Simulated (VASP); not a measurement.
A VASP 6.6.1 single-point calculation on RbCaH$_{3}$

INCAR

```
LCHARG = .FALSE.
EDIFF = 1E-7
ISYM = -1
ISMEAR = -1
NSW = 0
NBANDS = 19
NELM = 120
SIGMA = 0.02
LASPH = .TRUE.
GGA = PE
IBRION = -1
ISIF = 2
ENCUT = 520
LREAL = .FALSE.
LWAVE = .FALSE.
PREC = Accurate
```

KPOINTS

```
KPOINTS created by Atomic Simulation Environment
0
Gamma
4 4 4
0 0 0
```

POSCAR

```
Rb Ca H
 1.0000000000000000
     4.5165193057398323   -0.0000000000000000    0.0000000000000000
    -0.0000000000000000    4.5165193057398323   -0.0000000000000000
     0.0000000000000000   -0.0000000000000000    4.5165193057398323
 Rb  Ca  H
   1   1   3
Cartesian
 -0.0000000000000000 -0.0000000000000000  0.0000000000000000
  2.2582596528699161  2.2582596528699161  2.2582596528699161
  0.0000000000000000  2.2582596528699161  2.2582596528699161
  2.2582596528699161 -0.0000000000000000  2.2582596528699161
  2.2582596528699161  2.2582596528699161  0.0000000000000000
```

The recommended PBE PAW datasets give the neutral cell 22 valence electrons.

Command

```
mpirun -np 1 vasp_std
```

OSZICAR

```
N       E                     dE             d eps       ncg     rms          rms(c)
DAV:   1     0.146279948964E+03    0.14628E+03   -0.10352E+04  2432   0.104E+03
DAV:   2    -0.685041788913E+01   -0.15313E+03   -0.14932E+03  2814   0.259E+02
DAV:   3    -0.162592530269E+02   -0.94088E+01   -0.93787E+01  4466   0.556E+01
DAV:   4    -0.164815776049E+02   -0.22232E+00   -0.22211E+00  3220   0.727E+00
DAV:   5    -0.164909233813E+02   -0.93458E-02   -0.93450E-02  3766   0.946E-01    0.688E+00
DAV:   6    -0.152888145068E+02    0.12021E+01   -0.10498E+00  2710   0.381E+00    0.365E+00
DAV:   7    -0.149171371684E+02    0.37168E+00   -0.14033E+00  3019   0.421E+00    0.121E+00
DAV:   8    -0.149327500546E+02   -0.15613E-01   -0.12158E-01  3258   0.173E+00    0.314E-01
DAV:   9    -0.149291733696E+02    0.35767E-02   -0.95200E-03  3054   0.458E-01    0.816E-02
DAV:  10    -0.149292178280E+02   -0.44458E-04   -0.23388E-03  3561   0.258E-01    0.491E-02
DAV:  11    -0.149292179961E+02   -0.16813E-06   -0.11406E-04  3084   0.533E-02    0.338E-02
DAV:  12    -0.149292334874E+02   -0.15491E-04   -0.91687E-05  3431   0.714E-02    0.226E-02
DAV:  13    -0.149292286982E+02    0.47892E-05   -0.19324E-05  3628   0.252E-02    0.832E-03
DAV:  14    -0.149292273917E+02    0.13065E-05   -0.20428E-06  3322   0.103E-02    0.145E-03
DAV:  15    -0.149292270637E+02    0.32801E-06   -0.36420E-07  3685   0.360E-03    0.173E-03
DAV:  16    -0.149292272758E+02   -0.21208E-06   -0.38619E-08  1668   0.176E-03    0.359E-04
DAV:  17    -0.149292273284E+02   -0.52681E-07   -0.95702E-09  1456   0.802E-04
   1 F= -.14929227E+02 E0= -.14929227E+02  d E =-.576263E-11
```

From OUTCAR

```
k-points           NKPTS =     64   k-points in BZ     NKDIM =     64   number of bands    NBANDS=     19

   NELECT =      22.0000    total number of electrons

   dimension x,y,z NGX =    36 NGY =   36 NGZ =   36
   dimension x,y,z NGXF=    72 NGYF=   72 NGZF=   72

  energy-cutoff  :      520.00
  volume of cell :       92.13
      direct lattice vectors                 reciprocal lattice vectors
     4.516519306  0.000000000  0.000000000     0.221409438  0.000000000  0.000000000
     0.000000000  4.516519306  0.000000000     0.000000000  0.221409438  0.000000000
     0.000000000  0.000000000  4.516519306     0.000000000  0.000000000  0.221409438

 k-points in reciprocal lattice and weights: KPOINTS created by Atomic Simulation Env
   0.00000000  0.00000000  0.00000000       0.016
   0.25000000  0.00000000  0.00000000       0.016
   0.50000000  0.00000000  0.00000000       0.016
  -0.25000000  0.00000000  0.00000000       0.016
   0.00000000  0.25000000  0.00000000       0.016
   0.25000000  0.25000000  0.00000000       0.016
   0.50000000  0.25000000  0.00000000       0.016
  -0.25000000  0.25000000  0.00000000       0.016
   ...

 E-fermi :  -0.7340

 k-point     1 :       0.0000    0.0000    0.0000
  band No.  band energies     occupation
      1     -39.6529      2.00000
      2     -26.4664      2.00000
      3     -20.6717      2.00000
      4     -20.6717      2.00000
      5     -20.6717      2.00000
      6     -10.5236      2.00000
      7     -10.5236      2.00000
      8     -10.5236      2.00000
      9      -3.9271      2.00000
     10      -1.5955      2.00000
     11      -1.5955      2.00000
     12       5.0278      0.00000
     13       5.0278      0.00000
     14       5.0278      0.00000
     15       6.3600      0.00000
     16       6.3600      0.00000
     17       6.4307      0.00000
     18       6.4307      0.00000
     19       6.4307      0.00000

 k-point     2 :       0.2500    0.0000    0.0000
  band No.  band energies     occupation
      1     -39.6524      2.00000
      2     -26.4633      2.00000
      3     -20.6876      2.00000
      4     -20.6708      2.00000
      5     -20.6708      2.00000
      6     -10.6283      2.00000
      7     -10.5173      2.00000
      8     -10.5173      2.00000
      9      -3.4453      2.00000
     10      -1.5747      2.00000
     11      -1.4840      2.00000
     12       4.7583      0.00000
     13       4.7583      0.00000
     14       5.0716      0.00000
     15       5.1696      0.00000
     16       5.4516      0.00000
     17       5.8393      0.00000
     18       5.8393      0.00000
     19       7.1929      0.00000

 k-point     3 :       0.5000    0.0000    0.0000
  band No.  band energies     occupation
      1     -39.6519      2.00000
      2     -26.4602      2.00000
      3     -20.7035      2.00000
      4     -20.6700      2.00000
      5     -20.6700      2.00000
      6     -10.7279      2.00000
      7     -10.5109      2.00000
      8     -10.5109      2.00000
      9      -2.6790      2.00000
     10      -1.8812      2.00000
     11      -1.3622      2.00000
     12       4.5439      0.00000
     13       4.5439      0.00000
     14       4.7661      0.00000
     15       5.1235      0.00000
     16       5.3352      0.00000
     17       5.3986      0.00000
     18       5.3986      0.00000
     19       5.4886      0.00000

 ...

  Total        0.2278029      0.2278050      0.2278017      0.0000003     -0.0000002     -0.0000002
  in kB        3.9614873      3.9615234      3.9614658      0.0000049     -0.0000034     -0.0000042
  external PRESSURE =       3.9614922 kB  Pullay stress =       0.0000000 kB

 POSITION                                       TOTAL-FORCE (eV/Angst)
 -----------------------------------------------------------------------------------
      0.00000      0.00000      0.00000         0.000001     -0.000000      0.000001
      2.25826      2.25826      2.25826         0.000000      0.000001     -0.000002
      0.00000      2.25826      2.25826        -0.000001     -0.000000      0.000000
      2.25826      0.00000      2.25826        -0.000001     -0.000000      0.000000
      2.25826      2.25826      0.00000        -0.000001     -0.000000      0.000000
 -----------------------------------------------------------------------------------
    total drift:                                0.000003      0.000001     -0.000001

  FREE ENERGIE OF THE ION-ELECTRON SYSTEM (eV)
  ---------------------------------------------------
  free  energy   TOTEN  =       -14.9292273284 eV

  energy  without entropy=      -14.9292273284  energy(sigma->0) =      -14.92922733
```

It converged. Results: gap between bands v and c on the k mesh 3.26 eV; least direct gap on the k mesh 3.26 eV; pressure 0.4 GPa. Band v is the last that the valence electrons fill when counted band by band, and c is the next.

On sound settings PBE gives a gap of 3.26 eV on its mesh and a pressure of 0.4 GPa for the intended cell.

The run took about 85 s on one core of a shared host (Intel Xeon Platinum 8488C) and held 0.27 GiB at most.
